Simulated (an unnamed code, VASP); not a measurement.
# Al61O93 (partly crystallised Al2O3) in two plane-wave programs

Wanted: the spread between two codes on one cell, functional and k mesh. Of the first pair: The structure shown is the start of the unnamed-code relaxation below; VASP solves that cell, so the two are compared at the walk's first step.

Program: the unnamed code. Level of theory: plane waves, with VASP 6.6.1 beside it; PBE. Results are calculated unless marked as measured.

### Step 1. The starting structure

The cell holds 154 atoms: 61 Al and 93 O. Its edges and angles: a = 11.819 Å, b = 11.819 Å, c = 11.819 Å, α = 90.0°, β = 90.0°, γ = 90.0°. It derives from Al2O3 (partly crystallised Al2O3). As first built, before any earlier steps moved the atoms or strained the cell (in the runner's words): 155 atoms (62 Al, 93 O) placed at random at 3.18 g/cm^3, melted at 5000 K for 10 ps at fixed volume with the Morse and Coulomb pair potential with partial charges (Pedone, Malavasi, Menziani, Cormack and Segre, J. Phys. Chem. B 110, 11780 (2006)). Quenched from 5000 K to 300 K at 20 K/ps and fixed volume, held 5 ps, then minimised at fixed cell. Nearest the centre at fractional (0.130, 0.564, 0.835): O154 at 1.94 Å, O129 at 1.94 Å, O118 at 1.96 Å, O104 at 2.00 Å, O111 at 2.07 Å, O122 at 2.11 Å, Al41 at 2.75 Å, Al14 at 2.89 Å.

### Step 2. The unnamed code: relaxation, PBE

The unnamed code runs on its PAW soft_1 files.

The two programs are compared at the cell with which this relaxation starts, whose forces are those of its first step.

input.yaml

```yaml
crystal:
  lattice:
    - [11.8191, 0.0, 0.0]
    - [0.0, 11.8191, 0.0]
    - [0.0, 0.0, 11.8191]
  atoms:
    - { symbol: Al, position: [0.54198, 0.43048, 0.32362] }
    - { symbol: Al, position: [0.39719, 0.69686, 0.08203] }
[... 1 atom line left out ...]
    - { symbol: Al, position: [0.49351, 0.46537, 0.00356] }
[... 6 atom lines left out ...]
    - { symbol: Al, position: [0.88542, 0.68456, 0.76062] }
[... 2 atom lines left out ...]
    - { symbol: Al, position: [0.11158, 0.80787, 0.83216] }
    - { symbol: Al, position: [0.39254, 0.45345, 0.7522] }
[... 15 atom lines left out ...]
    - { symbol: Al, position: [0.14037, 0.44715, 0.58082] }
[... 1 atom line left out ...]
    - { symbol: Al, position: [0.14423, 0.70565, 0.06925] }
[... 1 atom line left out ...]
    - { symbol: Al, position: [0.88177, 0.43101, 0.74652] }
[... 2 atom lines left out ...]
    - { symbol: Al, position: [0.2565, 0.21961, 0.66791] }
[... 1 atom line left out ...]
    - { symbol: Al, position: [0.14641, 0.45361, 0.09015] }
    - { symbol: Al, position: [0.25621, 0.66946, 0.67065] }
[... 17 atom lines left out ...]
    - { symbol: Al, position: [0.27293, 0.33208, 0.92393] }
    - { symbol: Al, position: [0.00786, 0.307, 0.92134] }
[... 1 atom line left out ...]
    - { symbol: O, position: [0.13381, 0.31347, 0.64854] }
    - { symbol: O, position: [0.74641, 0.43429, 0.81757] }
    - { symbol: O, position: [0.77703, 0.66281, 0.86732] }
[... 4 atom lines left out ...]
    - { symbol: O, position: [0.00887, 0.44912, 0.50267] }
[... 3 atom lines left out ...]
    - { symbol: O, position: [0.8942, 0.2979, 0.67259] }
[... 1 atom line left out ...]
    - { symbol: O, position: [0.51742, 0.44187, 0.84264] }
[... 1 atom line left out ...]
    - { symbol: O, position: [0.38451, 0.57726, 0.65815] }
[... 1 atom line left out ...]
    - { symbol: O, position: [0.26361, 0.43053, 0.18096] }
    - { symbol: O, position: [0.15533, 0.82606, 0.98101] }
    - { symbol: O, position: [0.02258, 0.46068, 0.17833] }
[... 22 atom lines left out ...]
    - { symbol: O, position: [0.22613, 0.70113, 0.81116], spin: 0.6 }
[... 1 atom line left out ...]
    - { symbol: O, position: [0.39544, 0.57298, 0.01083] }
    - { symbol: O, position: [0.02711, 0.7052, 0.16763] }
    - { symbol: O, position: [0.01221, 0.93423, 0.82262] }
    - { symbol: O, position: [0.38595, 0.32439, 0.65913] }
    - { symbol: O, position: [0.99445, 0.17901, 0.8408] }
    - { symbol: O, position: [0.2664, 0.45407, 0.83472], spin: 0.6 }
    - { symbol: O, position: [0.25698, 0.73444, 0.52983] }
[... 4 atom lines left out ...]
    - { symbol: O, position: [0.40299, 0.81932, 0.98613] }
    - { symbol: O, position: [0.01716, 0.68522, 0.82938], spin: 0.6 }
[... 3 atom lines left out ...]
    - { symbol: O, position: [0.00506, 0.43655, 0.83666], spin: 0.6 }
[... 3 atom lines left out ...]
    - { symbol: O, position: [0.90174, 0.31109, 0.0278] }
    - { symbol: O, position: [0.27527, 0.21885, 0.83112] }
[... 1 atom line left out ...]
    - { symbol: O, position: [0.13779, 0.5731, 0.99845], spin: 0.6 }
    - { symbol: O, position: [0.27382, 0.45678, 0.49182] }
    - { symbol: O, position: [0.14012, 0.3342, 0.99754] }
    - { symbol: O, position: [0.88158, 0.56177, 0.6639] }
[... 4 atom lines left out ...]
    - { symbol: O, position: [0.39698, 0.33492, 0.01432] }
    - { symbol: O, position: [0.88411, 0.8054, 0.66499] }
[... 2 atom lines left out ...]
    - { symbol: O, position: [0.26617, 0.71626, 0.16049] }
[... 6 atom lines left out ...]
    - { symbol: O, position: [0.14094, 0.86397, 0.67541] }
[... 5 atom lines left out ...]
    - { symbol: O, position: [0.14725, 0.5622, 0.6719], spin: 0.6 }
magnetization:
  spin_polarized: true
kpoints:
  mp_grid: { grid: [1, 1, 1] }
hamiltonian:
  xc: pbe
  pseudopotentials: { kind: paw, paw: { folder: soft_1 } }
scf:
  occupations: { method: fermi_dirac, width: 0.025 }
  lower_state_search: "off"
output:
  forces: true
  eigenvalues: true
relax:
  f_tol: 0.05
  max_steps: 90
```

The run is started by

```bash
$ dft run input.yaml --threads 8 --pin off --max-ram 15872MiB --backend cpu --events-out ev --progress --plain --runs-dir out
```

Numbers of over 12 decimals in the logs are rounded to 6 here.

The log of the run:

```text
Engine: dft, aarch64-unknown-linux-gnu
Pseudopotentials: kind: paw
Pseudopotential: Al, paw, valence charge 3, recommended cutoff 420 eV (normal), soft_1/Al.paw
Pseudopotential: O, paw, valence charge 6, recommended cutoff 420 eV (normal), soft_1/O.paw
Functional definition: PBE
  parameter kappa = 0.804
  parameter beta = 0.066725
  exchange = pbe_x(kappa = kappa, mu = beta*pi^2/3)
  correlation = pbe_c(beta = beta)
Crystal: 154 atoms, lattice volume = 1651.023 Å³
Basis set: ecut = 420 eV, 32423 PW (Γ), exchange–correlation on 160×160×160 points (8 copies of the dense FFT grid, shifted against one another)
Bands: 527, of which v1, the nominal top of the filled ones, is band 371 counted from 1 (370 counted from 0)
Symmetry: 1 space group operations
Space group: P1 (ITA 1), of the structure as read, at distance tolerance 1.2e-4 Å
Magnetic group: BNS 1.1 (UNI 1), of the structure as read, at distance tolerance 1.2e-4 Å
k-points: 1
Non-local potential: Al, projectors of the file, l = 0: 2, l = 1: 2, l = 2: 1
Non-local potential: O, projectors of the file, l = 0: 2, l = 1: 2, l = 2: 1
PAW form: soft (Blöchl's): semilocal exchange-correlation on the pseudo side does not see the compensation charge
PAW one-centre angular grid: Al, 110 points (default); XC on 64 Gauss nodes
PAW one-centre angular grid: O, 110 points (default); XC on 64 Gauss nodes
Initial density: superposition of atomic densities (chi_scale 0.1, normalization cell, long waves kept (reshape's long-wave potential 0.29 eV rms))
Starting moments: Σ|m| = 3.6 μB on 6 of 154 sites
Initial wavefunctions: pseudopotential atomic-orbital guess
Functional: x = pbe(κ = 0.804, μ = 0.219515), c = pbe(β = 0.066725)
SCF iter   1: F=—  HF=-85829.588655 eV  |F-HF|=—  |Δ(HF+E_count)|=         —  Δρ=6.25e-2 (↑6.10e-2 ↓6.25e-2)  dr2=2.55e2  dr2_m=7.63e-1  M=2.999 μB ∫|m|=3.194 μB  β_m=0.30  ethr=3.10e-3  ⟨swp⟩=6.0  Hψ=4453  notcnv=0  defer=122
preconditioner: auto → Kerker (q_TF=auto, 2.387 Å⁻¹)  [metal: Δε(μ)=0.031 eV  Ē_g=16.720 eV  σ=0.025 eV  W_gap=0.30  n_scr=388 (ndim 8)  ℏωp=24.9 eV  f_vac=0.008  D(μ)=18.62/eV (n_scr^D=80)]
spin=Collinear: Kerker preconditioning applied to the charge; magnetization (m = ρ↑ − ρ↓) channel mixes plain (no charge-response kernel on spin).
SCF iter   2: F=—  HF=-85783.268042 eV  |F-HF|=—  |Δ(HF+E_count)|=    4.63e1  Δρ=3.35e-2 (↑3.22e-2 ↓3.35e-2)  dr2=8.27e1  dr2_m=3.68e-1  M=3.000 μB ∫|m|=3.187 μB  β_m=0.30  ethr=3.10e-3  ⟨swp⟩=3.0  Hψ=1944  notcnv=0  defer=296
preconditioner: auto → Resta (q_TF=auto, 2.387 Å⁻¹)  ε∞=3.4  [insulator: Δε(μ)=0.124 eV  Ē_g=16.171 eV  σ=0.025 eV  W_gap=0.85  n_scr=388 (ndim 8)  ℏωp=24.9 eV  f_vac=0.008  D(μ)=5.92/eV (n_scr^D=18)  ε∞_Penn≈3.4]
spin=Collinear: Resta preconditioning applied to the charge; magnetization (m = ρ↑ − ρ↓) channel mixes plain (no charge-response kernel on spin).
SCF iter   3: F=—  HF=-85764.417729 eV  |F-HF|=—  |Δ(HF+E_count)|=    1.89e1  Δρ=2.36e-2 (↑1.68e-2 ↓2.36e-2)  dr2=2.01e1  dr2_m=9.01e-1  M=3.000 μB ∫|m|=3.445 μB  β_m=0.30  ethr=3.10e-3  ⟨swp⟩=3.0  Hψ=1727  notcnv=0  defer=296
SCF iter   4: F=—  HF=-85763.307118 eV  |F-HF|=—  |Δ(HF+E_count)|=    1.11e0  Δρ=2.07e-2 (↑1.28e-2 ↓2.07e-2)  dr2=1.27e1  dr2_m=9.33e-1  M=2.985 μB ∫|m|=3.305 μB  β_m=0.30  ethr=2.71e-3  ⟨swp⟩=2.5  Hψ=1293  notcnv=0  defer=296
SCF iter   5: F=—  HF=-85762.949230 eV  |F-HF|=—  |Δ(HF+E_count)|=   3.58e-1  Δρ=1.85e-2 (↑5.32e-3 ↓1.85e-2)  dr2=1.20e1  dr2_m=9.26e-1  M=2.971 μB ∫|m|=3.230 μB  β_m=0.30  ethr=1.72e-3  ⟨swp⟩=2.5  Hψ=1298  notcnv=0  defer=296
SCF iter   6: F=—  HF=-85762.485744 eV  |F-HF|=—  |Δ(HF+E_count)|=   4.63e-1  Δρ=9.10e-3 (↑3.74e-3 ↓9.10e-3)  dr2=2.44e0  dr2_m=2.97e-1  M=2.951 μB ∫|m|=3.149 μB  β_m=0.30  ethr=1.61e-3  ⟨swp⟩=2.0  Hψ=1298  notcnv=0  defer=296
SCF iter   7: F=—  HF=-85762.464757 eV  |F-HF|=—  |Δ(HF+E_count)|=   2.10e-2  Δρ=3.63e-3 (↑2.79e-3 ↓3.63e-3)  dr2=4.72e-1  dr2_m=6.09e-2  M=2.964 μB ∫|m|=3.151 μB  β_m=0.30  ethr=3.30e-4  ⟨swp⟩=2.0  Hψ=1014  notcnv=0  defer=296
Mixer restart at iter 7: flushing history
spin-set hold released at iteration 7 (site moments contracting): the magnetisation degrees of freedom join the quasi-Newton model from the next iteration; the mixer history was flushed
SCF iter   8: F=—  HF=-85762.522923 eV  |F-HF|=—  |Δ(HF+E_count)|=   5.82e-2  Δρ=7.10e-3 (↑1.94e-3 ↓7.10e-3)  dr2=1.09e0  dr2_m=2.18e-1  M=2.986 μB ∫|m|=3.184 μB  β_m=0.17  ethr=6.37e-5  ⟨swp⟩=3.0  Hψ=1346  notcnv=0  defer=296  recentre
SCF iter   9: F=—  HF=-85762.502705 eV  |F-HF|=—  |Δ(HF+E_count)|=   2.02e-2  Δρ=3.99e-3 (↑2.17e-3 ↓3.99e-3)  dr2=5.13e-1  dr2_m=6.19e-2  M=2.989 μB ∫|m|=3.176 μB  β_m=0.13  ethr=6.37e-5  ⟨swp⟩=3.0  Hψ=1347  notcnv=0  defer=296
[...]
- { symbol: Al, position: [0.496445, 0.945347, 0.340141] }
    - { symbol: Al, position: [0.629225, 0.442263, 0.588906] }
    - { symbol: Al, position: [0.932598, 0.827577, 0.169496] }
    - { symbol: Al, position: [0.981468, 0.927523, 0.668790] }
    - { symbol: Al, position: [0.781907, 0.675141, 0.318781] }
    - { symbol: Al, position: [0.514874, 0.696043, 0.335501] }
    - { symbol: Al, position: [0.760906, 0.717163, 0.010521] }
    - { symbol: Al, position: [0.242169, 0.990876, 0.688230] }
    - { symbol: Al, position: [0.020430, 0.198074, 0.661991] }
    - { symbol: Al, position: [0.012518, 0.314492, 0.426091] }
    - { symbol: Al, position: [0.871473, 0.544955, 0.503991] }
    - { symbol: Al, position: [0.272304, 0.331721, 0.922396] }
    - { symbol: Al, position: [0.00463774, 0.302166, 0.925609] }
    - { symbol: Al, position: [0.282420, 0.080424, 0.432706] }
    - { symbol: O, position: [0.131644, 0.317547, 0.650038] }
    - { symbol: O, position: [0.742177, 0.434262, 0.815600] }
    - { symbol: O, position: [0.779164, 0.661126, 0.867459] }
    - { symbol: O, position: [0.619407, 0.825501, 0.322386] }
    - { symbol: O, position: [0.782405, 0.679744, 0.478245] }
    - { symbol: O, position: [0.505413, 0.197629, 0.513511] }
    - { symbol: O, position: [0.730876, 0.190599, 0.801024] }
    - { symbol: O, position: [0.00589489, 0.447382, 0.501199] }
    - { symbol: O, position: [0.746909, 0.181788, 0.509533] }
    - { symbol: O, position: [0.512564, 0.177853, 0.834116] }
    - { symbol: O, position: [0.755593, 0.434255, 0.504760] }
    - { symbol: O, position: [0.889518, 0.295127, 0.666939] }
    - { symbol: O, position: [0.431496, 0.820865, 0.661821] }
    - { symbol: O, position: [0.523640, 0.438966, 0.841690] }
    - { symbol: O, position: [0.778330, 0.941069, 0.481898] }
    - { symbol: O, position: [0.384283, 0.576674, 0.657385] }
    - { symbol: O, position: [0.754329, 0.655700, 0.155160] }
    - { symbol: O, position: [0.265504, 0.426094, 0.182717] }
    - { symbol: O, position: [0.159886, 0.832146, 0.984986] }
    - { symbol: O, position: [0.022236, 0.459262, 0.177466] }
    - { symbol: O, position: [0.508784, 0.444256, 0.487993] }
    - { symbol: O, position: [0.491005, 0.952796, 0.183635] }
    - { symbol: O, position: [0.015083, 0.934424, 0.512215] }
    - { symbol: O, position: [0.259185, 0.970433, 0.137451] }
[...]
- { symbol: O, position: [0.757277, 0.189669, 0.170576] }
    - { symbol: O, position: [0.136376, 0.872622, 0.671037] }
    - { symbol: O, position: [0.624315, 0.569227, 0.310747] }
    - { symbol: O, position: [0.387699, 0.054120, 0.331811] }
    - { symbol: O, position: [0.858053, 0.828980, 0.038781] }
    - { symbol: O, position: [0.770606, 0.417478, 0.155775] }
    - { symbol: O, position: [0.163559, 0.075618, 0.334146] }
    - { symbol: O, position: [0.137793, 0.579244, 0.648212] }
```

Wall time 6.7 min (8 threads of Arm Neoverse V2, shared host); peak memory 4.3 GiB.

Reading the cycles: dr2 is the Hartree energy of the density residual (eV), the measure of convergence; HF is the Harris–Foulkes estimate of the energy, which meets the free energy F at convergence.

### Step 3. VASP: single point, PBE, start cell, pair 1

The same cell, functional, mesh and smearing now go to VASP, with its own data sets.

Lines of VASP's logs that name or quote its potential files are left out.

INCAR

```
SYSTEM = Al61O93
PREC = Accurate
ENCUT = 520
EDIFF = 1E-06
NELM = 200
ISMEAR = -1
SIGMA = 0.025
LREAL = Auto
ALGO = Normal
GGA = PE
NBANDS = 478
ISPIN = 2
MAGMOM = -0 -0 -0 -0 -0 -0 -0 -0 -0 0 0 -0 -0 -0 -0 -0 0 -0 -0 0 0 -0 -0 -0 -0 0 -0 -0 0 -0 0 -0 -0 -0 -0 -0 0 -0 -0 -0 -0 -0 -0 -0 0 -0 0 -0 -0 -0 -0 -0 0 -0 -0 -0 0 -0 -0 -0 0 0.01 0.03 0.01 0 0 0.01 0 0 0 0 0 0 0.02 0 0 -0 0 0 0 0 0 0.05 0.01 0.01 0 0 0 0 0.02 0 0 0 0.02 0 0.08 0.02 0.12 0 0 0 0 0 0.41 0 0.4 0 0.07 0 0.01 0.13 0 0 0 0 0 0 0.34 0 0 0.01 0.19 0.01 0.01 0 0.03 0.01 0 0.14 0 0 0 0 0 0 0 0 0 0 0 0 0 0 0 0 -0 0.01 0.02 0 0 0.03 0.02 0 0.11
LORBIT = 11
LWAVE = .FALSE.
LCHARG = .FALSE.
ISIF = 2
LASPH = .TRUE.
GGA_COMPAT = .FALSE.
```

POSCAR

```
Al61O93
1.0
   11.8191000000      0.0000000000      0.0000000000
    0.0000000000     11.8191000000      0.0000000000
    0.0000000000      0.0000000000     11.8191000000
Al O
61 93
Direct
    0.5419786617      0.4304811703      0.3236202418
    0.3971876031      0.6968635514      0.0820282424
[... 1 atom line left out ...]
    0.4935062737      0.4653738440      0.0035620309
[... 6 atom lines left out ...]
    0.8854227479      0.6845614302      0.7606162906
[... 2 atom lines left out ...]
    0.1115821002      0.8078703116      0.8321615013
    0.3925425794      0.4534524625      0.7521977139
[... 15 atom lines left out ...]
    0.1403660177      0.4471491061      0.5808225669
[... 1 atom line left out ...]
    0.1442326404      0.7056459460      0.0692523119
[... 1 atom line left out ...]
    0.8817676473      0.4310142058      0.7465204626
[... 2 atom lines left out ...]
    0.2565000719      0.2196106303      0.6679104162
[... 1 atom line left out ...]
    0.1464070868      0.4536132193      0.0901506883
    0.2562124020      0.6694587574      0.6706517417
[... 17 atom lines left out ...]
    0.2729311030      0.3320811229      0.9239282179
    0.0078601586      0.3070030713      0.9213391883
[... 1 atom line left out ...]
    0.1338088349      0.3134671845      0.6485434593
    0.7464104712      0.4342885668      0.8175664814
    0.7770303999      0.6628085049      0.8673164623
[... 4 atom lines left out ...]
    0.0088670034      0.4491204914      0.5026694080
[... 3 atom lines left out ...]
    0.8941966816      0.2978991632      0.6725892834
[... 1 atom line left out ...]
    0.5174167238      0.4418695163      0.8426360721
[... 1 atom line left out ...]
    0.3845132032      0.5772605359      0.6581465594
[... 1 atom line left out ...]
    0.2636072121      0.4305319356      0.1809613253
    0.1553333164      0.8260612060      0.9810137828
    0.0225820917      0.4606780550      0.1783299913
[... 22 atom lines left out ...]
    0.2261339696      0.7011278355      0.8111615944
[... 1 atom line left out ...]
    0.3954362007      0.5729793301      0.0108299278
    0.0271086631      0.7051975193      0.1676269767
    0.0122090515      0.9342335711      0.8226176274
    0.3859515530      0.3243901820      0.6591280216
    0.9944496620      0.1790068618      0.8408000609
    0.2663993028      0.4540701069      0.8347166874
    0.2569823421      0.7344383244      0.5298288364
[... 4 atom lines left out ...]
    0.4029917676      0.8193178838      0.9861326159
    0.0171586669      0.6852213790      0.8293778714
[... 3 atom lines left out ...]
    0.0050596069      0.4365476221      0.8366626901
[... 3 atom lines left out ...]
    0.9017437876      0.3110896769      0.0278024553
    0.2752663062      0.2188491510      0.8311208129
[... 1 atom line left out ...]
    0.1377939099      0.5730977824      0.9984516588
    0.2738194956      0.4567775888      0.4918225584
    0.1401206522      0.3341963432      0.9975378836
    0.8815815079      0.5617686626      0.6638999585
[... 4 atom lines left out ...]
    0.3969760811      0.3349239790      0.0143242717
    0.8841113114      0.8053997343      0.6649914122
[... 2 atom lines left out ...]
    0.2661708590      0.7162558909      0.1604859930
[... 6 atom lines left out ...]
    0.1409413576      0.8639659534      0.6754067569
[... 5 atom lines left out ...]
    0.1472531749      0.5622001675      0.6719039521
```

KPOINTS

```
Automatic mesh
0
Gamma
1 1 1
0 0 0
```

PAW data sets: Al and O (PBE family, release 64).

The run is started by

```bash
$ export OMP_NUM_THREADS=3
$ mpirun -np 1 vasp_gam
```

The log of the run:

```text
[banner, memory and clock lines left out]
running    1 mpi-ranks, on    1 nodes
[...]
Offloading initialized ...    1 GPUs detected
[...]
LDA part: xc-table for (Slater+PW92), standard interpolation
 POSCAR, INCAR and KPOINTS ok, starting setup
[...]
entering main loop
       N       E                     dE             d eps       ncg     rms          rms(c)
DAV:   1     0.619276700696E+04    0.61928E+04   -0.43550E+05  1944   0.153E+03
DAV:   2    -0.737060046184E+03   -0.69298E+04   -0.67041E+04  2340   0.362E+02
DAV:   3    -0.126093946320E+04   -0.52388E+03   -0.51815E+03  2248   0.104E+02
DAV:   4    -0.127053458728E+04   -0.95951E+01   -0.95507E+01  2264   0.155E+01
[...]
DAV:  34    -0.112615221348E+04   -0.13972E-05   -0.72308E-05  2344   0.121E-02    0.304E-02
DAV:  35    -0.112615222177E+04   -0.82930E-05   -0.19644E-05  1968   0.101E-02    0.289E-02
DAV:  36    -0.112615222182E+04   -0.53049E-07   -0.92955E-06  1944   0.603E-03
   1 F= -.11261522E+04 E0= -.11261374E+04  d E =-.297161E-01  mag=     2.9945
```

Hardware: 1 × NVIDIA H100 80GB HBM3 (shared with other runs) with 1 MPI rank × 3 threads of AMD EPYC 7R13 (Zen 3), shared host.

OUTCAR, selected parts (step 3):

```text
 magnetization (x)
# of ion       s       p       d       tot
------------------------------------------
    1       -0.000  -0.000   0.000  -0.000
    2       -0.000   0.000   0.000   0.000
    3       -0.000  -0.000   0.000  -0.000
    4       -0.000  -0.000   0.000  -0.001
    5       -0.000  -0.000   0.000  -0.000
    6       -0.000  -0.000   0.000  -0.000
    7       -0.000  -0.000   0.000  -0.000
    8       -0.000   0.000   0.000  -0.000
    9       -0.000  -0.000   0.000  -0.000
   10       -0.000   0.000   0.000   0.000
   11       -0.000   0.002   0.000   0.002
   12       -0.000  -0.000   0.000  -0.000
   13       -0.000  -0.000   0.000  -0.000
[...]
--------------------------------------------------
tot          0.030   2.377   0.000   2.407

[... 1 further part left out ...]
```

The run ends at a pressure of -4.73 GPa, with forces up to 2.0 eV/Å.

### Step 4. Side by side

Known differences besides the potentials themselves: VASP starts from the moments at which the unnamed code ended; the cutoff is 420 eV in the unnamed code and 520 eV in VASP (PREC = Accurate, projectors in real space). Total energies have different zeros and are not compared.

Forces on 10 of the 154 atoms, those with the largest forces and the largest differences (eV/Å; atoms numbered as in POSCAR):

| atom | unnamed code x, y, z | VASP x, y, z |
| --- | --- | --- |
| Al10 | -0.052, -0.020, -0.047 | -0.069, 0.000, -0.050 |
| Al14 | -0.432, -0.555, 0.189 | -0.437, -0.543, 0.213 |
| Al41 | -0.654, -1.097, -0.043 | -0.647, -1.110, -0.049 |
| Al60 | 0.213, 0.374, -0.160 | 0.222, 0.365, -0.131 |
| O104 | 0.304, 1.230, 0.159 | 0.312, 1.243, 0.176 |
| O111 | 1.528, -0.402, -0.057 | 1.520, -0.400, -0.052 |
| O118 | -0.039, 1.598, 0.249 | -0.034, 1.608, 0.253 |
| O122 | -1.415, -1.427, 0.003 | -1.403, -1.418, 0.002 |
| O129 | 0.344, 0.202, 1.603 | 0.343, 0.203, 1.609 |
| O154 | 0.472, 0.640, -1.168 | 0.474, 0.655, -1.174 |

The forces differ by 7.8 meV/Å r.m.s., which is 3.4 % of the r.m.s. force of 0.229 eV/Å (both taken over all components). VASP's last cycles still show a density residual of 3e-03, so its state may not be settled. Moments aren't recorded for both runs of this pair, so they may hold unlike magnetic states.

### Step 5. The unnamed code: relaxation, PBE

This run makes the geometry at which the two programs are then compared.

The structure compared here is the end of the unnamed-code relaxation.

This is the run of step 2 again, met here at its other cell.

[end of part 1 of 2]

[Lines on the potential files, build, host, timing and source positions are cut from VASP's logs without a mark.]

[Logs are printed without paths, hosts, clocks, repeated set-up lines and the standing remarks that a program may print on its own settings, such as how far it seeks lower states.]

[Hosts, paths, dates, database ids (printed as entryN), source tags and the programs' standing remarks are cut or masked in the printed files.]

[VASP runs that did not converge can be left out without a line of their own.]
